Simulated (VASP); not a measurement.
# ScIn3 (Pm-3m) in VASP: single point with PBE

Aim: the single point of ScIn3 with PBE.

All numbers are computed with VASP 6.6.1; they aren't measurements. Logs are shortened: lines on timing, memory, paths and dates and some standing lists are left out, and cuts for length are marked.

## (1) The structure

It takes space group Pm-3m (No. 221, cubic). Conventional cell: a = 4.496 Å, b = 4.496 Å, c = 4.496 Å, α = 90.00°, β = 90.00°, γ = 90.00°. Sc (site symmetry m-3m) has 12 In at 3.18 Å as nearest neighbours. In (site symmetry 4/mmm) has 4 Sc at 3.18 Å and 8 In at 3.18 Å as nearest neighbours.

The cell comes from a database or a generator and needn't be the stable form of this composition.

## (2) Single point, PBE

Input file INCAR:

```
PREC     = Accurate       # precision mode
ENCUT    = 520            # plane-wave cutoff, eV
EDIFF    = 1E-6           # SCF threshold, eV
ISMEAR   = 0              # smearing method
SIGMA    = 0.1            # smearing width, eV
LREAL    = False          # projectors in reciprocal space
LASPH    = True           # aspherical terms in the spheres
NELM     = 100            # most SCF steps
ALGO     = Normal         # electronic algorithm
ISIF     = 2              # what is computed and relaxed
LWAVE    = False          # write WAVECAR
LCHARG   = False          # write CHGCAR
GGA      = PE             # functional
NBANDS   = 33             # bands
```

Input file KPOINTS:

```
regular mesh
0
Gamma
  4 4 4
```

Input file POSCAR:

```
ScIn3
1.0
    4.4956940000      0.0000000000      0.0000000000
    0.0000000000      4.4956940000      0.0000000000
    0.0000000000      0.0000000000      4.4956940000
Sc In
1 3
Direct
    0.0000000000      0.0000000000      0.0000000000
    0.0000000000      0.5000000000      0.5000000000
    0.5000000000      0.5000000000      0.0000000000
    0.5000000000      0.0000000000      0.5000000000
```

Potentials or basis: VASP PAW PBE potentials, release 64 (Sc_sv, In_d).

Run with:

```sh
cat potpaw_PBE.64/Sc_sv/POTCAR potpaw_PBE.64/In_d/POTCAR > POTCAR
mpirun -np 1 vasp_std > vasp.out
```

OUTCAR:

```text
PREC = Accurate
   ENCUT = 520
   EDIFF = 1E-6
   ISMEAR = 0
   LREAL = False
   LASPH = True
   NELM = 100
   ISIF = 2
   GGA = PE

 ion  position               nearest neighbor table
   1  0.000  0.000  0.000-   2 3.18   3 3.18   4 3.18   2 3.18   4 3.18   2 3.18   3 3.18   2 3.18
                             3 3.18   4 3.18   4 3.18   3 3.18
   2  0.000  0.500  0.500-   1 3.18   3 3.18   4 3.18   1 3.18   3 3.18   1 3.18   4 3.18   1 3.18
                             3 3.18   4 3.18   3 3.18   4 3.18
   3  0.500  0.500  0.000-   1 3.18   2 3.18   4 3.18   2 3.18   4 3.18   1 3.18   4 3.18   4 3.18
                             1 3.18   2 3.18   2 3.18   1 3.18
   4  0.500  0.000  0.500-   1 3.18   2 3.18   3 3.18   1 3.18   3 3.18   2 3.18   3 3.18   3 3.18
                             1 3.18   2 3.18   1 3.18   2 3.18

  LATTYP: Found a simple cubic cell.
 ALAT       =     4.4956940000

  Lattice vectors:

 A1 = (   4.4956940000,   0.0000000000,   0.0000000000)
 A2 = (   0.0000000000,   4.4956940000,   0.0000000000)
 A3 = (   0.0000000000,   0.0000000000,   4.4956940000)

Analysis of symmetry for initial positions (statically):
=====================================================================
 Subroutine PRICEL returns:
 Original cell was already a primitive cell.

 Routine SETGRP: Setting up the symmetry group for a
 simple cubic supercell.

 Subroutine GETGRP returns: Found 48 space group operations
 (whereof 48 operations were pure point group operations)
 out of a pool of 48 trial point group operations.

The static configuration has the point symmetry O_h .

Analysis of symmetry for dynamics (positions and initial velocities):
=====================================================================
 Subroutine PRICEL returns:
 Original cell was already a primitive cell.

 Routine SETGRP: Setting up the symmetry group for a
 simple cubic supercell.

 Subroutine GETGRP returns: Found 48 space group operations
 (whereof 48 operations were pure point group operations)
 out of a pool of 48 trial point group operations.

The dynamic configuration has the point symmetry O_h .

 Subroutine INISYM returns: Found 48 space group operations
 (whereof 48 operations are pure point group operations),
 and found     1 'primitive' translations

----------------------------------------------------------------------------------------

                                     Primitive cell

  volume of cell :      90.8637

  direct lattice vectors                    reciprocal lattice vectors
     4.495694000  0.000000000  0.000000000     0.222435068  0.000000000  0.000000000
     0.000000000  4.495694000  0.000000000     0.000000000  0.222435068  0.000000000
     0.000000000  0.000000000  4.495694000     0.000000000  0.000000000  0.222435068

  length of vectors
     4.495694000  4.495694000  4.495694000     0.222435068  0.222435068  0.222435068

  position of ions in fractional coordinates (direct lattice)
     0.000000000  0.000000000  0.000000000
     0.000000000  0.500000000  0.500000000
     0.500000000  0.500000000  0.000000000
     0.500000000  0.000000000  0.500000000

  ion indices of the primitive-cell ions
   primitive index   ion index
                 1           1
                 2           2
                 3           3
                 4           4

----------------------------------------------------------------------------------------

 KPOINTS: regular mesh

Automatic generation of k-mesh.
 Grid dimensions read from file:
 generate k-points for:    4    4    4

 Generating k-lattice:

  Cartesian coordinates                     Fractional coordinates (reciprocal lattice)
     0.055608767  0.000000000  0.000000000     0.250000000  0.000000000  0.000000000
     0.000000000  0.055608767  0.000000000     0.000000000  0.250000000  0.000000000
     0.000000000  0.000000000  0.055608767     0.000000000  0.000000000  0.250000000

  Length of vectors
     0.055608767  0.055608767  0.055608767

  Shift w.r.t. Gamma in fractional coordinates (k-lattice)
     0.000000000  0.000000000  0.000000000

 Subroutine IBZKPT returns following result:
 ===========================================

 Found     10 irreducible k-points:

 Following reciprocal coordinates:
            Coordinates               Weight
  0.000000  0.000000  0.000000      1.000000
  0.250000  0.000000  0.000000      6.000000
  0.500000  0.000000  0.000000      3.000000
  0.250000  0.250000  0.000000     12.000000
  0.500000  0.250000  0.000000     12.000000
  0.500000  0.500000  0.000000      3.000000
  0.250000  0.250000  0.250000      8.000000
  0.500000  0.250000  0.250000     12.000000
  0.500000  0.500000  0.250000      6.000000
  0.500000  0.500000  0.500000      1.000000
   k-points           NKPTS =     10   k-points in BZ     NKDIM =     10   number of bands    NBANDS=     33
   number of dos      NEDOS =    301   number of ions     NIONS =      4
   total plane-waves  NPLWV =  46656
   dimension x,y,z NGX =    36 NGY =   36 NGZ =   36
   dimension x,y,z NGXF=    72 NGYF=   72 NGZF=   72
   ions per type =               1   3
   NGX,Y,Z   is equivalent  to a cutoff of  13.31, 13.31, 13.31 a.u.
   NGXF,Y,Z  is equivalent  to a cutoff of  26.62, 26.62, 26.62 a.u.
 SYSTEM =  unknown system
   PREC   = accura    normal or accurate (medium, high low for compatibility)
   ISTART =      0    job   : 0-new  1-cont  2-samecut
   ICHARG =      2    charge: 1-file 2-atom 10-const
   ISPIN  =      1    spin polarized calculation?
   LNONCOLLINEAR =      F non collinear calculations
   LSORBIT =      F    spin-orbit coupling
   LASPH  =      T    aspherical Exc in radial PAW
   ENCUT  =  520.0 eV  38.22 Ry    6.18 a.u.   8.36  8.36  8.36*2*pi/ulx,y,z
   NELM   =    100;   NELMIN=  2; NELMDL= -5     # of ELM steps
   EDIFF  = 0.1E-05   stopping-criterion for ELM
   LREAL  =      F    real-space projection
   EDIFFG = 0.1E-04   stopping-criterion for IOM
   NSW    =      0    number of steps for IOM
   IBRION =     -1    ionic relax: 0-MD 1-quasi-New 2-CG
   NFREE  =      0    steps in history (QN), initial steepest desc. (CG)
   ISIF   =      2    stress and relaxation
   ISYM   =      2    0-nonsym 1-usesym 2-fastsym
   POTIM  = 0.5000    time-step for ionic-motion
   TEBEG  =    0.0;   TEEND  =   0.0 temperature during run
   PSTRESS=    0.0 pullay stress
   NELECT =      50.0000    total number of electrons
   NUPDOWN=      -1.0000    fix difference up-down
   EMIN   =  10.00;   EMAX   =-10.00  energy-range for DOS
   EFERMI =   0.00;   METHOD = LEGACY
   ISMEAR =     0;   SIGMA  =   0.10  broadening in eV -4-tet -1-fermi 0-gaus
   EFERMI_NEDOS =   21; number of points for ismear=-14 and -15
   IALGO  =     38    algorithm
   IMIX   =      4    mixing-type and parameters
     AMIX     =   0.40;   BMIX     =  1.00
     AMIX_MAG =   1.60;   BMIX_MAG =  1.00
  volume/ion in A,a.u.               =      22.72       153.29
  Fermi-wavevector in a.u.,A,eV,Ry     =   1.341533  2.535130 24.486559  1.799711
  Thomas-Fermi vector in A             =   2.469759
   LORBIT       =      0    0 simple, 1 ext, 2 COOP (PROOUT), +10 PAW based schemes
   GGA     = PE    functional components
   LHFCALC =     F    Hartree Fock is set to
   AEXX    =    0.0000 exact exchange contribution
   IVDW    =     0    specifies the selected vdW correction
   LEPSILON=     F    determine dielectric tensor
   LRPA    =     F    only Hartree local field effects (RPA)
 non-spin polarized calculation
 Gauss-broadening in eV      SIGMA  =   0.10
  energy-cutoff  :      520.00
  volume of cell :       90.86
 maximum number of plane-waves:      2469
 NGX is ok and might be reduce to    36
   NGX = 17   NGY = 17   NGZ = 17

 number of electron      50.0000041 magnetization

 Free energy of the ion-electron system (eV)
  ---------------------------------------------------
  ext. energy  EPLUGINS =         0.00000000
  ---------------------------------------------------
  free energy    TOTEN  =       -15.18414330 eV

  energy without entropy =      -15.16870815  energy(sigma->0) =      -15.17642573

 E-fermi :   8.1161     XC(G=0): -10.7575

 val. band max:        8.0123775978   @ k =   0.2500   0.0000   0.0000
 cond. band min:       8.1370633484   @ k =   0.5000   0.2500   0.0000
 fundamental gap:      0.1246857506
 Fermi energy:         8.1161339703

 k-point     1 :       0.0000    0.0000    0.0000
  band No.  band energies     occupation
      1     -41.9281      2.00000
      2     -20.5720      2.00000
      3     -20.5720      2.00000
      4     -20.5720      2.00000
      5      -6.9161      2.00000
      6      -6.8930      2.00000
[... 25 lines left out ...]
     32      12.5365      0.00000
     33      12.5365      0.00000

 k-point     2 :       0.2500    0.0000    0.0000
  band No.  band energies     occupation
      1     -41.9279      2.00000
      2     -20.5768      2.00000
      3     -20.5721      2.00000
      4     -20.5721      2.00000
      5      -6.8748      2.00000
      6      -6.8435      2.00000
[... 25 lines left out ...]
     32      12.1913      0.00000
     33      12.4844      0.00000

 k-point     3 :       0.5000    0.0000    0.0000
  band No.  band energies     occupation
      1     -41.9278      2.00000
      2     -20.5816      2.00000
      3     -20.5723      2.00000
      4     -20.5723      2.00000
      5      -6.8546      2.00000
      6      -6.7408      2.00000
[... 25 lines left out ...]
     32      11.0815      0.00000
     33      11.2096      0.00000

 k-point     4 :       0.2500    0.2500    0.0000
  band No.  band energies     occupation
      1     -41.9278      2.00000
      2     -20.5769      2.00000
      3     -20.5760      2.00000
      4     -20.5723      2.00000
      5      -6.8130      2.00000
      6      -6.8075      2.00000
[... 169 lines left out ...]
     32      12.6175      0.00000
     33      12.9428      0.00000

 k-point     9 :       0.5000    0.5000    0.2500
  band No.  band energies     occupation
      1     -41.9275      2.00000
      2     -20.5792      2.00000
      3     -20.5792      2.00000
      4     -20.5754      2.00000
      5      -6.7233      2.00000
      6      -6.7233      2.00000
[... 25 lines left out ...]
     32      11.0004      0.00000
     33      14.4084      0.00000

 k-point    10 :       0.5000    0.5000    0.5000
  band No.  band energies     occupation
      1     -41.9274      2.00000
      2     -20.5783      2.00000
      3     -20.5783      2.00000
      4     -20.5783      2.00000
      5      -6.7615      2.00000
      6      -6.7615      2.00000
[... 25 lines left out ...]
     32      10.7229      0.00000
     33      17.5854      0.00000

------------------------ aborting loop because EDIFF is reached ----------------------------------------

  FORCE on cell =-STRESS in cart. coord.  units (eV):
  Direction    XX          YY          ZZ          XY          YZ          ZX
  --------------------------------------------------------------------------------------
  -------------------------------------------------------------------------------------
  Total        1.3323065      1.3323065      1.3323065     -0.0000000     -0.0000000      0.0000000
  in kB       23.4922429     23.4922429     23.4922429     -0.0000000     -0.0000000      0.0000000
  external PRESSURE =      23.4922429 kB  Pullay stress =       0.0000000 kB

 VOLUME and BASIS-vectors are now :
 -----------------------------------------------------------------------------
  energy-cutoff  :      520.00
  volume of cell :       90.86
      direct lattice vectors                 reciprocal lattice vectors
     4.495694000  0.000000000  0.000000000     0.222435068  0.000000000  0.000000000
     0.000000000  4.495694000  0.000000000     0.000000000  0.222435068  0.000000000
     0.000000000  0.000000000  4.495694000     0.000000000  0.000000000  0.222435068

 POSITION                                       TOTAL-FORCE (eV/Angst)
 -----------------------------------------------------------------------------------
      0.00000      0.00000      0.00000         0.000000      0.000000      0.000000
      0.00000      2.24785      2.24785         0.000000      0.000000      0.000000
      2.24785      2.24785      0.00000         0.000000      0.000000      0.000000
      2.24785      0.00000      2.24785         0.000000      0.000000      0.000000
 -----------------------------------------------------------------------------------
    total drift:                                0.000000      0.000000      0.000000

  FREE ENERGIE OF THE ION-ELECTRON SYSTEM (eV)
  ---------------------------------------------------
  free  energy   TOTEN  =       -15.1841433049 eV

  energy  without entropy=      -15.1687081467  energy(sigma->0) =      -15.17642573
```

It took 32 s on 1 thread of Intel Xeon Platinum 8259CL at 2.50GHz (Skylake/Cascade Lake), shared host; peak memory 0.2 GiB.

Results:

```yaml
Free_energy: -15.1841 eV
Pressure: 2.3 GPa
Band_gap_on_the_k_mesh: none (metal or under the smearing width)
```

Levels at points of the mesh, in eV from the Fermi level:
```
           k point  band 21  band 22  band 23  band 24  band 25  band 26  band 27  band 28  band 29  band 30
(0.00, 0.00, 0.00)    -2.60    -2.60    -1.94    -1.94    -1.94     1.24     1.24     1.24     2.37     2.67
(0.50, 0.00, 0.00)    -7.28    -1.43    -1.43    -1.07    -0.94     1.14     1.20     1.20     1.25     2.30
(0.50, 0.50, 0.00)    -5.85    -5.85    -4.03    -0.40    -0.40     1.07     1.45     1.51     2.01     2.85
(0.50, 0.50, 0.50)    -4.87    -4.87    -4.07    -2.96    -2.96    -2.96     1.23     1.72     1.72     2.61
```
